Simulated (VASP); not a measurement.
# PtSe2 with PBEsol: from relaxation to properties, part 2 of 5

What structure and properties does PBEsol give PtSe2, and how near are they to the measured ones? The start is a cell from a database of measured crystal structures.

VASP 6.6.1, plane waves and PAW; the level of theory is named at each step.

Still holding for the runs below: The k-mesh is coarse for a metal.

So far. Step 2 (Relaxing cell and atoms (PBEsol)): It ends with a largest force of 0.005 eV/Å and a pressure of 0.01 GPa. The volume lies -1.8 % from that of the database's start, which holds the thermal and zero-point expansion of its experiment. The relaxed cell has a = 3.757, c = 4.866 Å (conventional setting).

## (3) Second relaxation

Level of this step: PBEsol; plane waves and PAW (Pt, Se) (VASP).

The basis stayed that of the start cell while the cell moved. A rerun from the cell reached resets it; the error of the finite cutoff stays.

INCAR reads:

```
SYSTEM = PtSe2
PREC = Accurate
ENCUT = 400
EDIFF = 1E-06
NELM = 100
ISMEAR = 0
SIGMA = 0.05
LREAL = .FALSE.
ALGO = Normal
GGA = PS
NBANDS = 17
LASPH = .TRUE.
LORBIT = 11
LWAVE = .FALSE.
LCHARG = .FALSE.
KPAR = 2
IBRION = 2
NSW = 60
ISIF = 3
EDIFFG = -0.01
```

POSCAR reads:

```
PtSe2
1.0
    3.7568604415      0.0000000000      0.0000000000
   -1.8784302207      3.2535365807      0.0000000000
    0.0000000000      0.0000000000      4.8659509471
Pt Se
1 2
Direct
    0.0000000000      0.0000000000      0.0000000000
    0.3333333333      0.6666666667      0.2617192430
    0.6666666667      0.3333333333      0.7382807570
```

KPOINTS reads:

```
Automatic mesh
0
Gamma
6 6 4
0 0 0
```

Potentials, in the order of the species: Pt and Se (PBE family, release 64).

Run with:

```console
mpirun -np 2 vasp_std
```

What it wrote:

```text
[banner, memory and clock lines left out]
running    2 mpi-ranks, on    1 nodes
 distrk:  each k-point on    1 cores,    2 groups
 distr:  one band on    1 cores,    1 groups

 POSCAR found type information on POSCAR PtSe
 POSCAR found :  2 types and       3 ions
 [... a notice as in an earlier step ...]

 LDA part: xc-table for (Slater+PW92), standard interpolation
 POSCAR, INCAR and KPOINTS ok, starting setup
 FFT: planning ... GRIDC
 FFT: planning ... GRID_SOFT
 FFT: planning ... GRID
 WAVECAR not read
 entering main loop
       N       E                     dE             d eps       ncg     rms          rms(c)
DAV:   1     0.924454166876E+02    0.92445E+02   -0.88788E+03   840   0.920E+02
DAV:   2    -0.128313234596E+02   -0.10528E+03   -0.10243E+03  1026   0.199E+02
DAV:   3    -0.166973069595E+02   -0.38660E+01   -0.38433E+01   952   0.390E+01
DAV:   4    -0.167233772922E+02   -0.26070E-01   -0.26063E-01  1070   0.356E+00
DAV:   5    -0.167236338731E+02   -0.25658E-03   -0.25657E-03   996   0.328E-01    0.127E+01
DAV:   6    -0.161639630843E+02    0.55967E+00   -0.48677E+00   840   0.195E+01    0.773E+00
DAV:   7    -0.159316388512E+02    0.23232E+00   -0.92060E-01   845   0.932E+00    0.393E+00
DAV:   8    -0.159119734829E+02    0.19665E-01   -0.67333E-02   880   0.164E+00    0.808E-01
DAV:   9    -0.159078108967E+02    0.41626E-02   -0.97254E-03   924   0.955E-01    0.216E-01
DAV:  10    -0.159077533340E+02    0.57563E-04   -0.17279E-03   917   0.252E-01    0.321E-02
DAV:  11    -0.159077608114E+02   -0.74774E-05   -0.67369E-05  1057   0.525E-02    0.289E-02
DAV:  12    -0.159077603336E+02    0.47786E-06   -0.18822E-06   845   0.951E-03
   1 F= -.15907760E+02 E0= -.15906906E+02  d E =-.159078E+02
 curvature:   0.00 expect dE= 0.000E+00 dE for cont linesearch  0.000E+00
 trial: gam= 0.00000 g(F)=  0.202E-05 g(S)=  0.251E-05 ort = 0.000E+00 (trialstep = 0.100E+01)
 search vector abs. value=  0.452E-05
 reached required accuracy - stopping structural energy minimisation
```

Run time: 12 s. Hardware: 2 MPI ranks of AMD EPYC 7R43, shared host; peak memory 0.27 GiB; 23 s of CPU time.

From OUTCAR (step 3):

```text
  LATTYP: Found a hexagonal cell.
 ALAT       =     3.7568604415
 C/A-ratio  =     1.2952173824

The static configuration has the point symmetry D_3d.

 Found     24 irreducible k-points:

   dimension x,y,z NGX =    28 NGY =   28 NGZ =   32
   dimension x,y,z NGXF=    56 NGYF=   56 NGZF=   64

   ENCUT  =  400.0 eV  29.40 Ry    5.42 a.u.   6.13  6.13  7.94*2*pi/ulx,y,z

   NELECT =      22.0000    total number of electrons

 E-fermi :   6.5684

 k-point     1 :       0.0000    0.0000    0.0000
  band No.  band energies     occupation
    ...
      6       2.7398      2.00000
      7       2.7398      2.00000
      8       4.1006      2.00000
      9       5.5633      2.00000
     10       5.5633      2.00000
     11       7.3168      0.00000
     12       7.7584      0.00000
     13       7.7584      0.00000
     14       9.8475      0.00000
     15      10.6415      0.00000
    ...

 k-point     2 :       0.1667    0.0000    0.0000
  band No.  band energies     occupation
    ...
      7       2.5545      2.00000
      8       3.4926      2.00000
      9       4.7952      2.00000
     10       5.1381      2.00000
     11       6.0026      2.00000
     12       8.0743      0.00000
     13       8.1645      0.00000
     14      11.2704      0.00000
     15      11.9795      0.00000
     16      13.3741      0.00000
    ...

  Total       -0.0038454     -0.0038454      0.0112340     -0.0000000     -0.0000000     -0.0000000
  in kB       -0.1035862     -0.1035862      0.3026199     -0.0000000     -0.0000000     -0.0000000
  external PRESSURE =       0.0318158 kB  Pullay stress =       0.0000000 kB

  energy-cutoff  :      400.00
  volume of cell :       59.48
      direct lattice vectors                 reciprocal lattice vectors
     3.756860442  0.000000000  0.000000000     0.266179704  0.153678924  0.000000000
    -1.878430221  3.253536581  0.000000000     0.000000000  0.307357847  0.000000000
     0.000000000  0.000000000  4.865950947     0.000000000  0.000000000  0.205509675

 POSITION                                       TOTAL-FORCE (eV/Angst)
 -----------------------------------------------------------------------------------
      0.00000      0.00000      0.00000         0.000000      0.000000      0.000000
     -0.00000      2.16902      1.27351        -0.000000     -0.000000     -0.004571
      1.87843      1.08451      3.59244         0.000000      0.000000      0.004571
 -----------------------------------------------------------------------------------
    total drift:                               -0.000000      0.000000      0.000000

  FREE ENERGIE OF THE ION-ELECTRON SYSTEM (eV)
  ---------------------------------------------------
  free  energy   TOTEN  =       -15.9077603336 eV

  energy  without entropy=      -15.9060519105  energy(sigma->0) =      -15.90690612

 total charge
# of ion       s       p       d       tot
------------------------------------------
    1        0.674   0.685   8.039   9.397
    2        1.489   2.206   0.071   3.767
    3        1.489   2.206   0.071   3.767
--------------------------------------------------
tot          3.653   5.096   8.182  16.931

[... 4 parts as in an earlier step ...]

[... 6 further parts left out ...]
```

CONTCAR:

```
PtSe2
   1.00000000000000
     3.7568604415000002    0.0000000000000000    0.0000000000000000
    -1.8784302207000001    3.2535365807000001    0.0000000000000000
     0.0000000000000000    0.0000000000000000    4.8659509471000000
  Pt              Se
     1     2
Direct
     0.0000000000000000    0.0000000000000000    0.0000000000000000
     0.3333333332999970    0.6666666667000030    0.2617192430000017
     0.6666666667000030    0.3333333332999970    0.7382807569999983
```

Little changed from the start: no atom moved by 0.005 Å and no cell edge by 0.1 %.

Numbers from this step:

| Item | Value |
| --- | --- |
| pressure | 0.003182 GPa |
| SCF cycles over all ionic steps | 12 |

It ends with a largest force of 0.005 eV/Å and a pressure of 0.00 GPa. The volume moved by under 0.01 %: the run met its threshold at the first step.

## (4) Single point with fields (PBEsol)

A single point on the relaxed cell gives a clean self-consistent state, with density, ELF and potential written out.

Edit INCAR of step 3 so:

```diff
@@ -14,7 +14,5 @@
 LWAVE = .FALSE.
-LCHARG = .FALSE.
-KPAR = 2
-IBRION = 2
-NSW = 60
-ISIF = 3
-EDIFFG = -0.01
+LCHARG = .TRUE.
+ISIF = 2
+LELF = .TRUE.
+LVHAR = .TRUE.
```

POSCAR is that of step 3.

KPOINTS is that of step 3.

Run with:

```console
mpirun -np 2 vasp_std
```

What it wrote:

```text
[banner, memory and clock lines left out]
running    2 mpi-ranks, on    1 nodes
 distrk:  each k-point on    2 cores,    1 groups
 distr:  one band on    1 cores,    2 groups

 POSCAR found type information on POSCAR PtSe
 POSCAR found :  2 types and       3 ions
 [... a notice as in an earlier step ...]

 LDA part: xc-table for (Slater+PW92), standard interpolation
|                                                                             |
|           W    W    AA    RRRRR   N    N  II  N    N   GGGG   !!!           |
|           W    W   A  A   R    R  NN   N  II  NN   N  G    G  !!!           |
|           W    W  A    A  R    R  N N  N  II  N N  N  G       !!!           |
|           W WW W  AAAAAA  RRRRR   N  N N  II  N  N N  G  GGG   !            |
|           WW  WW  A    A  R   R   N   NN  II  N   NN  G    G                |
|           W    W  A    A  R    R  N    N  II  N    N   GGGG   !!!           |
|                                                                             |
|     The number of bands has been changed from the values supplied in        |
|     The orbitals not found in the WAVECAR file will be initialized with     |
|     random numbers, which is usually adequate. For correlated               |
|     calculations, however, you should redo the groundstate calculation.     |
|     I found NBANDS = 17. Now, NBANDS = 18.                                  |
|                                                                             |

 POSCAR, INCAR and KPOINTS ok, starting setup
 FFT: planning ... GRIDC
 FFT: planning ... GRID_SOFT
 FFT: planning ... GRID
 WAVECAR not read
 entering main loop
       N       E                     dE             d eps       ncg     rms          rms(c)
DAV:   1     0.920290201708E+02    0.92029E+02   -0.87043E+03   880   0.867E+02
DAV:   2    -0.124531359483E+02   -0.10448E+03   -0.10176E+03  1074   0.192E+02
DAV:   3    -0.166929618320E+02   -0.42398E+01   -0.42043E+01  1028   0.383E+01
DAV:   4    -0.167233522644E+02   -0.30390E-01   -0.30379E-01  1082   0.360E+00
DAV:   5    -0.167236336049E+02   -0.28134E-03   -0.28134E-03  1036   0.337E-01    0.127E+01
DAV:   6    -0.161656487270E+02    0.55798E+00   -0.45292E+00   906   0.184E+01    0.774E+00
DAV:   7    -0.159318960239E+02    0.23375E+00   -0.85532E-01   892   0.876E+00    0.394E+00
DAV:   8    -0.159116142170E+02    0.20282E-01   -0.60394E-02   942   0.151E+00    0.785E-01
DAV:   9    -0.159078027666E+02    0.38115E-02   -0.84991E-03   922   0.867E-01    0.208E-01
DAV:  10    -0.159077541182E+02    0.48648E-04   -0.15373E-03   962   0.228E-01    0.312E-02
DAV:  11    -0.159077605140E+02   -0.63958E-05   -0.66707E-05  1052   0.502E-02    0.282E-02
DAV:  12    -0.159077602492E+02    0.26476E-06   -0.17846E-06   916   0.893E-03
   1 F= -.15907760E+02 E0= -.15906906E+02  d E =-.170844E-02
```

Elapsed: 11 s, on 2 MPI ranks; peak memory 0.22 GiB; 22 s of CPU time.

OUTCAR, selected parts (step 4):

```text
The static configuration has the point symmetry D_3d.

 Found     24 irreducible k-points:

   k-points           NKPTS =     24   k-points in BZ     NKDIM =     24   number of bands    NBANDS=     18

   NELECT =      22.0000    total number of electrons

 E-fermi :   6.5684

 k-point     1 :       0.0000    0.0000    0.0000
  band No.  band energies     occupation
    ...
      6       2.7399      2.00000
      7       2.7399      2.00000
      8       4.1007      2.00000
      9       5.5633      2.00000
     10       5.5633      2.00000
     11       7.3168      0.00000
     12       7.7585      0.00000
     13       7.7585      0.00000
     14       9.8475      0.00000
     15      10.6415      0.00000
    ...

 k-point     2 :       0.1667    0.0000    0.0000
  band No.  band energies     occupation
    ...
      7       2.5546      2.00000
      8       3.4926      2.00000
      9       4.7952      2.00000
     10       5.1381      2.00000
     11       6.0026      2.00000
     12       8.0743      0.00000
     13       8.1645      0.00000
     14      11.2704      0.00000
     15      11.9795      0.00000
     16      13.3741      0.00000
    ...

  Total       -0.0059353     -0.0059353      0.0090061     -0.0000000     -0.0000000      0.0000000
  in kB       -0.1598836     -0.1598836      0.2426039     -0.0000000     -0.0000000      0.0000000
  external PRESSURE =      -0.0257211 kB  Pullay stress =       0.0000000 kB

 POSITION                                       TOTAL-FORCE (eV/Angst)
 -----------------------------------------------------------------------------------
      0.00000      0.00000      0.00000        -0.000000      0.000000      0.000000
     -0.00000      2.16902      1.27351        -0.000000      0.000000     -0.004578
      1.87843      1.08451      3.59244         0.000000      0.000000      0.004578
 -----------------------------------------------------------------------------------
    total drift:                               -0.000000      0.000000      0.000000

  FREE ENERGIE OF THE ION-ELECTRON SYSTEM (eV)
  ---------------------------------------------------
  free  energy   TOTEN  =       -15.9077602492 eV

  energy  without entropy=      -15.9060518086  energy(sigma->0) =      -15.90690603

[... 8 parts as in an earlier step ...]

[... 5 further parts left out ...]
```

Numbers from this step:

```yaml
scf_cycles: 12
bands: 18
pressure: -0.002572 GPa
```

Valence electrons inside each PAW sphere by angular momentum. Sphere charges, by row:

| atom | s (e) | p (e) | d (e) | tot (e) |
| --- | --- | --- | --- | --- |
| Pt1 | 0.674 | 0.685 | 8.039 | 9.397 |
| Se2 | 1.489 | 2.206 | 0.071 | 3.767 |
| Se3 | 1.489 | 2.206 | 0.071 | 3.767 |

Electrostatic potential energy in the ac plane at fractional y = 0.000, with atoms of Pt within 0.2 Å of it. With pseudopotentials it is smooth inside the atoms' cores, unlike the true potential.

Ten even steps from '_' (-64 eV) to '@' (4 eV), each cell a mean:
```
____..++%%@@@@@@@@@@%%==..__
__..--##%%@@@@@@@@@@%%++--..
====**%%@@@@@@@@@@@@@@%%**==
##%%%%@@@@@@%%%%@@@@@@@@%%%%
@@@@@@@@@@@@%%%%%%@@@@@@@@@@
@@@@@@@@@@@@@@%%@@@@@@@@@@@@
@@@@@@@@@@@@@@@@@@@@@@@@@@@@
@@@@@@@@@@@@@@@@@@@@@@@@@@@@
@@@@@@@@@@@@@@@@@@@@@@@@@@@@
@@@@@@@@@@@@@@@@@@@@@@@@@@@@
@@@@@@@@@@@@@@@@@@@@@@@@@@@@
@@@@@@@@@@@@@@@@@@@@@@@@@@@@
@@@@@@@@@@@@%%%%%%@@@@@@@@@@
%%%%@@@@@@@@%%%%%%@@@@@@@@%%
++**##%%@@@@@@@@@@@@@@%%##++
..::==##@@@@@@@@@@@@%%**--::
____::++%%@@@@@@@@@@%%==..__
____..++%%@@@@@@@@@@##--____
```
Columns run along a (3.8 Å; values clipped at the 3rd and 97th percentile), rows up along c (4.9 Å). Atoms in or near the plane, at fractional coordinates: Pt at (0.00, 0.00).

Valence density in the ac plane at fractional y = 0.000, with atoms of Pt within 0.2 Å of it. It is the smooth field of the valence electrons, not physical close to the nuclei.

Ten even steps from '0' (0.0 e/Å³) to '9' (3.5 e/Å³), each cell a mean:
```
87521000001357
65321000001245
43210000000123
11100000000011
00000000000000
00000000000000
00000000000000
00000000000000
00000000000000
00000000000000
00000000000000
00000000000000
00000000000000
11000000000001
32110000000112
65311000001235
87421000001357
98531000001368
```
Columns run along a (3.8 Å), rows up along c (4.9 Å). Atoms in or near the plane, at fractional coordinates: Pt at (0.00, 0.00).

ELF in the ac plane at fractional y = 0.000, with atoms of Pt within 0.2 Å of it. It is the smooth field of the valence electrons, not physical close to the nuclei.

Ten even steps from '_' (0.00) to '@' (0.67), each cell a mean:
```
____..====----::--======..__
....--====++++++++++====::..
========++########**++======
**++==++**%%@@@@@@%%**====++
====--==**%%@@@@@@%%**==--==
::::::--++%%@@@@@@##++--::::
......::==**##%%##++--::....
______..::--======--::..____
________..::::::::....______
______....::------::..______
____..::--++**##**++--....__
::::::--++##@@@@%%##++--::::
------==**%%@@@@@@%%**==----
++++==++**%%@@@@@@%%**====++
++++++==**##%%%%%%##++==++++
::::--==++++++++++++++==--::
____::======------======..__
..__..====--::::::--++--____
```
Columns run along a (3.8 Å), rows up along c (4.9 Å). Atoms in or near the plane, at fractional coordinates: Pt at (0.00, 0.00).

In this run the pressure is 0.00 GPa, small enough to go on.

(Continued in part 3 of 5.)

[Lines on the potential files, build, host, timing and source positions are cut from VASP's logs without a mark.]

[Logs are printed without paths, hosts, clocks, repeated set-up lines and the standing remarks that a program may print on its own settings, such as how far it seeks lower states.]

[Hosts, paths, dates, database ids (printed as entryN), source tags and the programs' standing remarks are cut or masked in the printed files.]

[A measured line is paired with the nearest computed mode of its activity, which favours agreement.]

[In band tables of VASP the shares of atoms and orbitals are scaled to a sum of 1 inside the atoms' spheres.]
